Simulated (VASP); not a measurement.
## Vibrations of BiClO at several levels of theory

Aim: the vibrations of BiClO at the zone centre, at several levels of theory. The starting structure is a measured crystal structure from the Crystallography Open Database.

Calculated with VASP 6.6.1; Kohn-Sham DFT with plane waves and PAW; LDA, PBEsol, PBE, PBEsol + D3(BJ), r2SCAN and r2SCAN + rVV10.

## Step 1: Set-up

Symmetry: P4/nmm, No. 129, tetragonal system. The conventional cell has a = 3.886 Å, b = 3.886 Å, c = 7.349 Å, α = 90.00°, β = 90.00°, γ = 90.00°. Bi has 4 O at 2.31 Å and 4 Cl at 3.06 Å nearest. Nearest to Cl lie 4 Bi at 3.06 Å. Nearest to O lie 4 Bi at 2.31 Å. Farther neighbours and most contacts between anions are not listed.

## Step 2: Modes with LDA

LDA, the lowest rung, knows the local density alone. The cell comes from a relaxation at this level, not shown (106.33 Å³).

File INCAR:

```
SYSTEM = BiClO
PREC = Accurate
ENCUT = 520
EDIFF = 1E-08
NELM = 100
ISMEAR = 0
SIGMA = 0.03
LREAL = .FALSE.
ALGO = Normal
GGA = CA
NBANDS = 34
LORBIT = 11
LWAVE = .FALSE.
LCHARG = .FALSE.
KPAR = 8
IBRION = 6
NFREE = 2
POTIM = 0.015
NSW = 1
ISIF = 2
```

File POSCAR:

```
BiClO
1.0
    3.8539538513      0.0000000000      0.0000000000
    0.0000000000      3.8539538513      0.0000000000
    0.0000000000      0.0000000000      7.1589918811
Bi Cl O
2 2 2
Direct
    0.0000000000      0.5000000000      0.6753774454
    0.5000000000      0.0000000000      0.3246225546
    0.5000000000      0.0000000000      0.8556263288
    0.0000000000      0.5000000000      0.1443736712
    0.5000000000      0.5000000000      0.5000000000
    0.0000000000      0.0000000000      0.5000000000
```

File KPOINTS:

```
Automatic mesh
0
Gamma
6 6 4
0 0 0
```

Potentials, in the order of the species: Bi_d, Cl and O (LDA family, release 64).

Run with:

```console
mpirun -np 8 vasp_std
```

The program printed:

```text
[banner, memory and clock lines left out]
running    8 mpi-ranks, on    1 nodes
 distrk:  each k-point on    1 cores,    8 groups
 distr:  one band on    1 cores,    1 groups

 POSCAR found type information on POSCAR BiClO
 POSCAR found :  3 types and       6 ions
|                                                                             |
|           W    W    AA    RRRRR   N    N  II  N    N   GGGG   !!!           |
|           W    W   A  A   R    R  NN   N  II  NN   N  G    G  !!!           |
|           W    W  A    A  R    R  N N  N  II  N N  N  G       !!!           |
|           W WW W  AAAAAA  RRRRR   N  N N  II  N  N N  G  GGG   !            |
|           WW  WW  A    A  R   R   N   NN  II  N   NN  G    G                |
|           W    W  A    A  R    R  N    N  II  N    N   GGGG   !!!           |
|                                                                             |
|     For optimal performance we recommend to set                             |
|       NCORE = 2 up to number-of-cores-per-socket                            |
|     NCORE specifies how many cores store one orbital (NPAR=cpu/NCORE).      |
|     This setting can greatly improve the performance of VASP for DFT.       |
|     The default, NCORE=1 might be grossly inefficient on modern             |
|     multi-core architectures or massively parallel machines. Do your        |
|     Unfortunately you need to use the default for GW and RPA                |
|     calculations (for HF NCORE is supported but not extensively tested      |
|     yet).                                                                   |
|                                                                             |

 LDA part: xc-table for (Slater(with rela. corr.)+CA(PZ))
 , standard interpolation
 POSCAR, INCAR and KPOINTS ok, starting setup
 FFT: planning ... GRIDC
 FFT: planning ... GRID_SOFT
 FFT: planning ... GRID
 WAVECAR not read
 entering main loop
       N       E                     dE             d eps       ncg     rms          rms(c)
DAV:   1     0.680800699936E+03    0.68080E+03   -0.28693E+04  2048   0.192E+03
DAV:   2     0.671826076160E+02   -0.61362E+03   -0.59918E+03  2154   0.520E+02
DAV:   3    -0.320360792021E+02   -0.99219E+02   -0.96715E+02  2496   0.206E+02
DAV:   4    -0.371965925100E+02   -0.51605E+01   -0.51140E+01  2340   0.491E+01
DAV:   5    -0.373826664102E+02   -0.18607E+00   -0.18583E+00  2736   0.984E+00    0.124E+01
DAV:   6    -0.332097720834E+02    0.41729E+01   -0.16952E+01  3142   0.448E+01    0.542E+00
DAV:   7    -0.331031746493E+02    0.10660E+00   -0.33800E+00  2202   0.104E+01    0.329E+00
DAV:   8    -0.330753953290E+02    0.27779E-01   -0.67648E-01  2310   0.458E+00    0.145E+00
DAV:   9    -0.330539150423E+02    0.21480E-01   -0.75015E-02  3054   0.225E+00    0.481E-01
DAV:  10    -0.330535959974E+02    0.31904E-03   -0.16911E-02  2430   0.976E-01    0.945E-02
DAV:  11    -0.330536097505E+02   -0.13753E-04   -0.94157E-04  2574   0.218E-01    0.420E-02
DAV:  12    -0.330536208568E+02   -0.11106E-04   -0.11017E-04  2384   0.605E-02    0.168E-02
DAV:  13    -0.330536178552E+02    0.30016E-05   -0.29343E-05  2984   0.399E-02    0.515E-03
DAV:  14    -0.330536178602E+02   -0.50304E-08   -0.29617E-06  2308   0.112E-02    0.160E-03
DAV:  15    -0.330536178799E+02   -0.19678E-07   -0.23686E-07  2556   0.417E-03    0.123E-03
DAV:  16    -0.330536178565E+02    0.23408E-07   -0.64794E-08  2148   0.235E-03    0.407E-04
DAV:  17    -0.330536178572E+02   -0.65120E-09   -0.25586E-08  1508   0.100E-03
   1 F= -.33053618E+02 E0= -.33053618E+02  d E =-.931338E-18
[... from here on, the cycles between the ionic steps are left out ...]
   2 F= -.33053170E+02 E0= -.33053170E+02  d E =-.936837E-18
   3 F= -.33053170E+02 E0= -.33053170E+02  d E =-.934814E-18
   4 F= -.33051950E+02 E0= -.33051950E+02  d E =-.911691E-16
   5 F= -.33051969E+02 E0= -.33051969E+02  d E =-.832387E-20
   6 F= -.33053337E+02 E0= -.33053337E+02  d E =-.940052E-18
   7 F= -.33053337E+02 E0= -.33053337E+02  d E =-.938231E-18
   8 F= -.33053194E+02 E0= -.33053194E+02  d E =-.358357E-16
   9 F= -.33053207E+02 E0= -.33053207E+02  d E =-.184050E-19
  10 F= -.33052662E+02 E0= -.33052662E+02  d E =-.108330E-17
  11 F= -.33052662E+02 E0= -.33052662E+02  d E =-.108328E-17
  12 F= -.33052380E+02 E0= -.33052380E+02  d E =-.453204E-15
 Finite differences progress:
  Degree of freedom:   6/  6
  Displacement:        1/  2
  Total:              11/ 12
 bond charge predicted
       N       E                     dE             d eps       ncg     rms          rms(c)
DAV:   1    -0.330490174945E+02    0.33622E-02   -0.36188E+00  3424   0.875E+00    0.192E-01
DAV:   2    -0.330529310791E+02   -0.39136E-02   -0.53085E-02  3730   0.162E+00    0.115E-01
DAV:   3    -0.330524649616E+02    0.46612E-03   -0.17744E-03  4534   0.597E-01    0.602E-02
DAV:   4    -0.330523737773E+02    0.91184E-04   -0.58304E-04  4306   0.266E-01    0.235E-02
DAV:   5    -0.330523809700E+02   -0.71927E-05   -0.12794E-04  3616   0.758E-02    0.152E-02
DAV:   6    -0.330523801773E+02    0.79277E-06   -0.97172E-06  3972   0.309E-02    0.591E-03
DAV:   7    -0.330523797102E+02    0.46710E-06   -0.17728E-06  4296   0.126E-02    0.246E-03
DAV:   8    -0.330523797051E+02    0.50213E-08   -0.54590E-07  3884   0.541E-03    0.806E-04
DAV:   9    -0.330523797059E+02   -0.76670E-09   -0.76686E-08  3590   0.342E-03
  13 F= -.33052380E+02 E0= -.33052380E+02  d E =-.600762E-20
 Finite differences progress:
  Degree of freedom:   6/  6
  Displacement:        2/  2
  Total:              12/ 12
```

Elapsed: 4.9 min, on 8 MPI ranks of Intel Xeon Platinum 8488C (Sapphire Rapids), shared host; peak memory 3.5 GiB; 39 min of CPU time.

Lines that name or quote the potential files are left out of all logs, and their timing lines are given in words.

From OUTCAR (step 2):

```text
ion  position               nearest neighbor table
   1  0.000  0.500  0.675-   5 2.30   6 2.30   6 2.30   5 2.30   3 3.02   3 3.02   3 3.02   3 3.02
                             2 3.71   2 3.71   2 3.71   2 3.71
   2  0.500  0.000  0.325-   5 2.30   6 2.30   5 2.30   6 2.30   4 3.02   4 3.02   4 3.02   4 3.02
                             1 3.71   1 3.71   1 3.71   1 3.71
   3  0.500  0.000  0.856-   1 3.02   1 3.02   1 3.02   1 3.02
   4  0.000  0.500  0.144-   2 3.02   2 3.02   2 3.02   2 3.02
   5  0.500  0.500  0.500-   1 2.30   2 2.30   2 2.30   1 2.30
   6  0.000  0.000  0.500-   1 2.30   2 2.30   1 2.30   2 2.30

  LATTYP: Found a simple tetragonal cell.
 ALAT       =     3.8539538513
 C/A-ratio  =     1.8575707332

 Subroutine GETGRP returns: Found 16 space group operations
 (whereof  8 operations were pure point group operations)

The static configuration has the point symmetry D_2d.
 The point group associated with its full space group is D_4h.

 Found     30 irreducible k-points:

   k-points           NKPTS =     30   k-points in BZ     NKDIM =     30   number of bands    NBANDS=     34

   dimension x,y,z NGX =    30 NGY =   30 NGZ =   54
   dimension x,y,z NGXF=    60 NGYF=   60 NGZF=  108

   ENCUT  =  520.0 eV  38.22 Ry    6.18 a.u.   7.17  7.17 13.31*2*pi/ulx,y,z

   NELECT =      56.0000    total number of electrons

 k-points in reciprocal lattice and weights: Automatic mesh
   0.00000000  0.00000000  0.00000000       0.007
   0.16666667  0.00000000  0.00000000       0.028
   0.33333333  0.00000000  0.00000000       0.028
   0.50000000  0.00000000  0.00000000       0.014
   0.16666667  0.16666667  0.00000000       0.028
   0.33333333  0.16666667  0.00000000       0.056
   0.50000000  0.16666667  0.00000000       0.028
   0.33333333  0.33333333  0.00000000       0.028
   0.50000000  0.33333333  0.00000000       0.028
[...]
0.50000000  0.33333333  0.50000000       0.028
   0.50000000  0.50000000  0.50000000       0.007

 average (electrostatic) potential at core
       1-104.6528       2-104.6100       3 -92.6127       4 -92.5748       5 -69.8060
       6 -69.8064

 E-fermi :   5.2877

 k-point     1 :       0.0000    0.0000    0.0000
  band No.  band energies     occupation
    ...
     24       3.5457      2.00000
     25       3.9505      2.00000
     26       3.9580      2.00000
     27       3.9684      2.00000
     28       4.3369      2.00000
     29       8.3357      0.00000
     30       8.9804      0.00000
     31      10.4226      0.00000
     32      10.4744      0.00000
     33      11.9749      0.00000
    ...

 k-point     2 :       0.1667    0.0000    0.0000
  band No.  band energies     occupation
    ...
     24       3.6160      2.00000
     25       3.9283      2.00000
     26       4.3760      2.00000
     27       4.4782      2.00000
     28       4.5546      2.00000
     29       9.0056      0.00000
     30       9.3923      0.00000
     31      10.0574      0.00000
     32      10.2610      0.00000
     33      11.3214      0.00000
    ...

 k-point     3 :       0.3333    0.0000    0.0000
  band No.  band energies     occupation
    ...
     24       3.7283      2.00000
     25       3.9717      2.00000
     26       4.4629      2.00000
     27       4.8933      2.00000
     28       4.9818      2.00000
     29       9.4373      0.00000
     30       9.9983      0.00000
     31      10.2133      0.00000
     32      10.4532      0.00000
     33      10.5430      0.00000
    ...

  Total       -0.0757254      0.0937209      0.0018864      0.0000000      0.0000000      0.0000000
  in kB       -1.1410047      1.4121536      0.0284233      0.0000000      0.0000000      0.0000000
  external PRESSURE =       0.0998574 kB  Pullay stress =       0.0000000 kB

  energy-cutoff  :      520.00
  volume of cell :      106.33
      direct lattice vectors                 reciprocal lattice vectors
     3.853953851  0.000000000  0.000000000     0.259473787  0.000000000  0.000000000
     0.000000000  3.853953851  0.000000000     0.000000000  0.259473787  0.000000000
     0.000000000  0.000000000  7.158991881     0.000000000  0.000000000  0.139684472

 POSITION                                       TOTAL-FORCE (eV/Angst)
 -----------------------------------------------------------------------------------
      0.00000      1.92698      4.83502         0.000000      0.000000     -0.071259
      1.92698      0.00000      2.32397         0.000000      0.000000     -0.070834
      1.92698      0.00000      6.12542         0.000000      0.000000     -0.022454
      0.00000      1.92698      1.03357         0.000000      0.000000     -0.022272
      1.92698      1.92698      3.56450         0.000000      0.000000      0.165056
      0.00000      0.00000      3.57950         0.000000      0.000000      0.021762
 -----------------------------------------------------------------------------------
    total drift:                               -0.000000      0.000000     -0.000458

  FREE ENERGIE OF THE ION-ELECTRON SYSTEM (eV)
  ---------------------------------------------------
  free  energy   TOTEN  =       -33.0523797059 eV

  energy  without entropy=      -33.0523797059  energy(sigma->0) =      -33.05237971

 Eigenvectors and eigenvalues of the dynamical matrix
 ----------------------------------------------------

   1 f  =   14.274574 THz    89.689796 2PiTHz  476.148550 cm-1    59.034870 meV
             X         Y         Z           dx          dy          dz
      0.000000  1.926977  4.835022     0.000000   -0.000000   -0.142378
      1.926977  0.000000  2.323970    -0.000000   -0.000000   -0.142378
      1.926977  0.000000  6.125422     0.000000   -0.000000   -0.113915
      0.000000  1.926977  1.033570    -0.000000   -0.000000   -0.113915
      1.926977  1.926977  3.579496    -0.000000   -0.000000    0.683192
      0.000000  0.000000  3.579496     0.000000    0.000000    0.683192

   2 f  =   13.572755 THz    85.280133 2PiTHz  452.738366 cm-1    56.132378 meV
             X         Y         Z           dx          dy          dz
      0.000000  1.926977  4.835022     0.019517   -0.005947    0.000000
      1.926977  0.000000  2.323970    -0.019517    0.005947   -0.000000
      1.926977  0.000000  6.125422     0.030864   -0.009404    0.000000
      0.000000  1.926977  1.033570    -0.030864    0.009404    0.000000
      1.926977  1.926977  3.579496    -0.675421   -0.205788    0.000000
      0.000000  0.000000  3.579496     0.675421    0.205788   -0.000000

   3 f  =   13.572755 THz    85.280133 2PiTHz  452.738366 cm-1    56.132378 meV
             X         Y         Z           dx          dy          dz
      0.000000  1.926977  4.835022     0.005947    0.019517   -0.000000
      1.926977  0.000000  2.323970    -0.005947   -0.019517    0.000000
      1.926977  0.000000  6.125422     0.009404    0.030864    0.000000
      0.000000  1.926977  1.033570    -0.009404   -0.030864   -0.000000
      1.926977  1.926977  3.579496    -0.205788    0.675421    0.000000
      0.000000  0.000000  3.579496     0.205788   -0.675421   -0.000000

   4 f  =   12.082939 THz    75.919345 2PiTHz  403.043462 cm-1    49.970998 meV
             X         Y         Z           dx          dy          dz
      0.000000  1.926977  4.835022    -0.000000   -0.000000   -0.000000
      1.926977  0.000000  2.323970    -0.000000   -0.000000   -0.000000
      1.926977  0.000000  6.125422    -0.000000   -0.000000   -0.000000
      0.000000  1.926977  1.033570    -0.000000   -0.000000   -0.000000
      1.926977  1.926977  3.579496     0.000000    0.000000    0.707107
      0.000000  0.000000  3.579496    -0.000000    0.000000   -0.707107

   5 f  =    9.127514 THz    57.349864 2PiTHz  304.461107 cm-1    37.748349 meV
             X         Y         Z           dx          dy          dz
      0.000000  1.926977  4.835022    -0.036640   -0.113834   -0.000000
      1.926977  0.000000  2.323970    -0.036640   -0.113834   -0.000000
      1.926977  0.000000  6.125422    -0.050320   -0.156339    0.000000
      0.000000  1.926977  1.033570    -0.050320   -0.156339    0.000000
      1.926977  1.926977  3.579496     0.207514    0.644720    0.000000
      0.000000  0.000000  3.579496     0.207514    0.644720    0.000000

   6 f  =    9.127514 THz    57.349864 2PiTHz  304.461107 cm-1    37.748349 meV
             X         Y         Z           dx          dy          dz
      0.000000  1.926977  4.835022    -0.113834    0.036640    0.000000
      1.926977  0.000000  2.323970    -0.113834    0.036640   -0.000000
      1.926977  0.000000  6.125422    -0.156339    0.050320    0.000000
      0.000000  1.926977  1.033570    -0.156339    0.050320    0.000000
      1.926977  1.926977  3.579496     0.644720   -0.207514   -0.000000
      0.000000  0.000000  3.579496     0.644720   -0.207514    0.000000

   7 f  =    5.942195 THz    37.335914 2PiTHz  198.210297 cm-1    24.574934 meV
             X         Y         Z           dx          dy          dz
      0.000000  1.926977  4.835022    -0.000000    0.000000   -0.325337
      1.926977  0.000000  2.323970    -0.000000    0.000000    0.325337
      1.926977  0.000000  6.125422    -0.000000   -0.000000    0.627818
      0.000000  1.926977  1.033570     0.000000    0.000000   -0.627818
      1.926977  1.926977  3.579496     0.000000   -0.000000    0.000000
      0.000000  0.000000  3.579496     0.000000    0.000000   -0.000000

   8 f  =    4.735390 THz    29.753334 2PiTHz  157.955616 cm-1    19.583992 meV
             X         Y         Z           dx          dy          dz
      0.000000  1.926977  4.835022    -0.033026   -0.010004    0.000000
      1.926977  0.000000  2.323970     0.033026    0.010004   -0.000000
      1.926977  0.000000  6.125422     0.675272    0.204549    0.000000
      0.000000  1.926977  1.033570    -0.675272   -0.204549   -0.000000
      1.926977  1.926977  3.579496     0.029903   -0.009058    0.000000
      0.000000  0.000000  3.579496    -0.029903    0.009058    0.000000

   9 f  =    4.735390 THz    29.753334 2PiTHz  157.955616 cm-1    19.583992 meV
             X         Y         Z           dx          dy          dz
      0.000000  1.926977  4.835022    -0.010004    0.033026   -0.000000
      1.926977  0.000000  2.323970     0.010004   -0.033026    0.000000
      1.926977  0.000000  6.125422     0.204549   -0.675272   -0.000000
      0.000000  1.926977  1.033570    -0.204549    0.675272    0.000000
      1.926977  1.926977  3.579496     0.009058    0.029903   -0.000000
      0.000000  0.000000  3.579496    -0.009058   -0.029903    0.000000

  10 f  =    4.531851 THz    28.474463 2PiTHz  151.166294 cm-1    18.742223 meV
             X         Y         Z           dx          dy          dz
      0.000000  1.926977  4.835022    -0.000000   -0.000000   -0.627818
      1.926977  0.000000  2.323970    -0.000000    0.000000    0.627818
      1.926977  0.000000  6.125422     0.000000    0.000000   -0.325337
      0.000000  1.926977  1.033570    -0.000000   -0.000000    0.325337
      1.926977  1.926977  3.579496     0.000000   -0.000000    0.000000
      0.000000  0.000000  3.579496    -0.000000    0.000000    0.000000

  11 f  =    4.026675 THz    25.300344 2PiTHz  134.315414 cm-1    16.652981 meV
             X         Y         Z           dx          dy          dz
      0.000000  1.926977  4.835022    -0.000000   -0.000000    0.280129
      1.926977  0.000000  2.323970     0.000000   -0.000000    0.280129
      1.926977  0.000000  6.125422    -0.000000   -0.000000   -0.647357
      0.000000  1.926977  1.033570    -0.000000   -0.000000   -0.647357
      1.926977  1.926977  3.579496    -0.000000   -0.000000   -0.049561
      0.000000  0.000000  3.579496     0.000000    0.000000   -0.049561

  12 f  =    3.080713 THz    19.356688 2PiTHz  102.761508 cm-1    12.740797 meV
             X         Y         Z           dx          dy          dz
      0.000000  1.926977  4.835022    -0.183101   -0.222352    0.000000
      1.926977  0.000000  2.323970    -0.183101   -0.222352   -0.000000
      1.926977  0.000000  6.125422     0.405183    0.492042    0.000000
      0.000000  1.926977  1.033570     0.405183    0.492042   -0.000000
      1.926977  1.926977  3.579496     0.065925    0.080057    0.000000
      0.000000  0.000000  3.579496     0.065925    0.080057   -0.000000

  13 f  =    3.080713 THz    19.356688 2PiTHz  102.761508 cm-1    12.740797 meV
             X         Y         Z           dx          dy          dz
      0.000000  1.926977  4.835022     0.222352   -0.183101   -0.000000
      1.926977  0.000000  2.323970     0.222352   -0.183101    0.000000
      1.926977  0.000000  6.125422    -0.492042    0.405183   -0.000000
      0.000000  1.926977  1.033570    -0.492042    0.405183    0.000000
      1.926977  1.926977  3.579496    -0.080057    0.065925   -0.000000
      0.000000  0.000000  3.579496    -0.080057    0.065925   -0.000000
    [... 42 further lines ...]
      0.000000  1.926977  1.033570     0.101497    0.237583   -0.000000
      1.926977  1.926977  3.579496     0.068632    0.160653   -0.000000
      0.000000  0.000000  3.579496     0.068632    0.160653   -0.000000

 ELASTIC MODULI CONTR FROM IONIC RELAXATION (kBar)
 Direction    XX          YY          ZZ          XY          YZ          ZX
 --------------------------------------------------------------------------------
 XX        -306.7126   -105.5129   -354.6409      0.0000     -0.0000      0.0000
 YY        -105.5129   -306.7126   -354.6409      0.0000     -0.0000      0.0000
 ZZ        -354.6409   -354.6409   -613.0071      0.0000     -0.0000      0.0000
 XY           0.0000      0.0000      0.0000      0.0000      0.0000      0.0000
 YZ          -0.0000     -0.0000     -0.0000      0.0000   -336.8967     -0.0000
 ZX           0.0000      0.0000      0.0000      0.0000     -0.0000   -336.8967
 --------------------------------------------------------------------------------

 total charge
# of ion       s       p       d       tot
------------------------------------------
    1        1.651   0.869  10.022  12.542
    2        1.651   0.869  10.022  12.542
    3        1.600   3.499   0.000   5.099
    4        1.600   3.499   0.000   5.099
    5        1.566   3.411   0.000   4.977
    6        1.566   3.411   0.000   4.977
--------------------------------------------------
tot          9.634  15.558  20.044  45.236

[... 3 further parts left out ...]
```

The last energy, forces, stress and levels in OUTCAR belong to the last displaced cell, not to the cell of POSCAR.

LDA: the zone-centre modes are at the top A2u (2) 476.1, Eg (3) 452.7, B1g 403.0, Eu (2) 304.5 cm⁻¹, at the bottom A1g (1) 151.2, A2u (1) 134.3, Eu (1) 102.8, Eg (1) 76.3 cm⁻¹, with 2 more of the listed ones between.

(Part 1 of 3 ends here.)

[Lines on the potential files, build, host, timing and source positions are cut from VASP's logs without a mark.]

[Logs are printed without paths, hosts, clocks, repeated set-up lines and the standing remarks that a program may print on its own settings, such as how far it seeks lower states.]

[Hosts, paths, dates, database ids (printed as entryN), source tags and the programs' standing remarks are cut or masked in the printed files.]
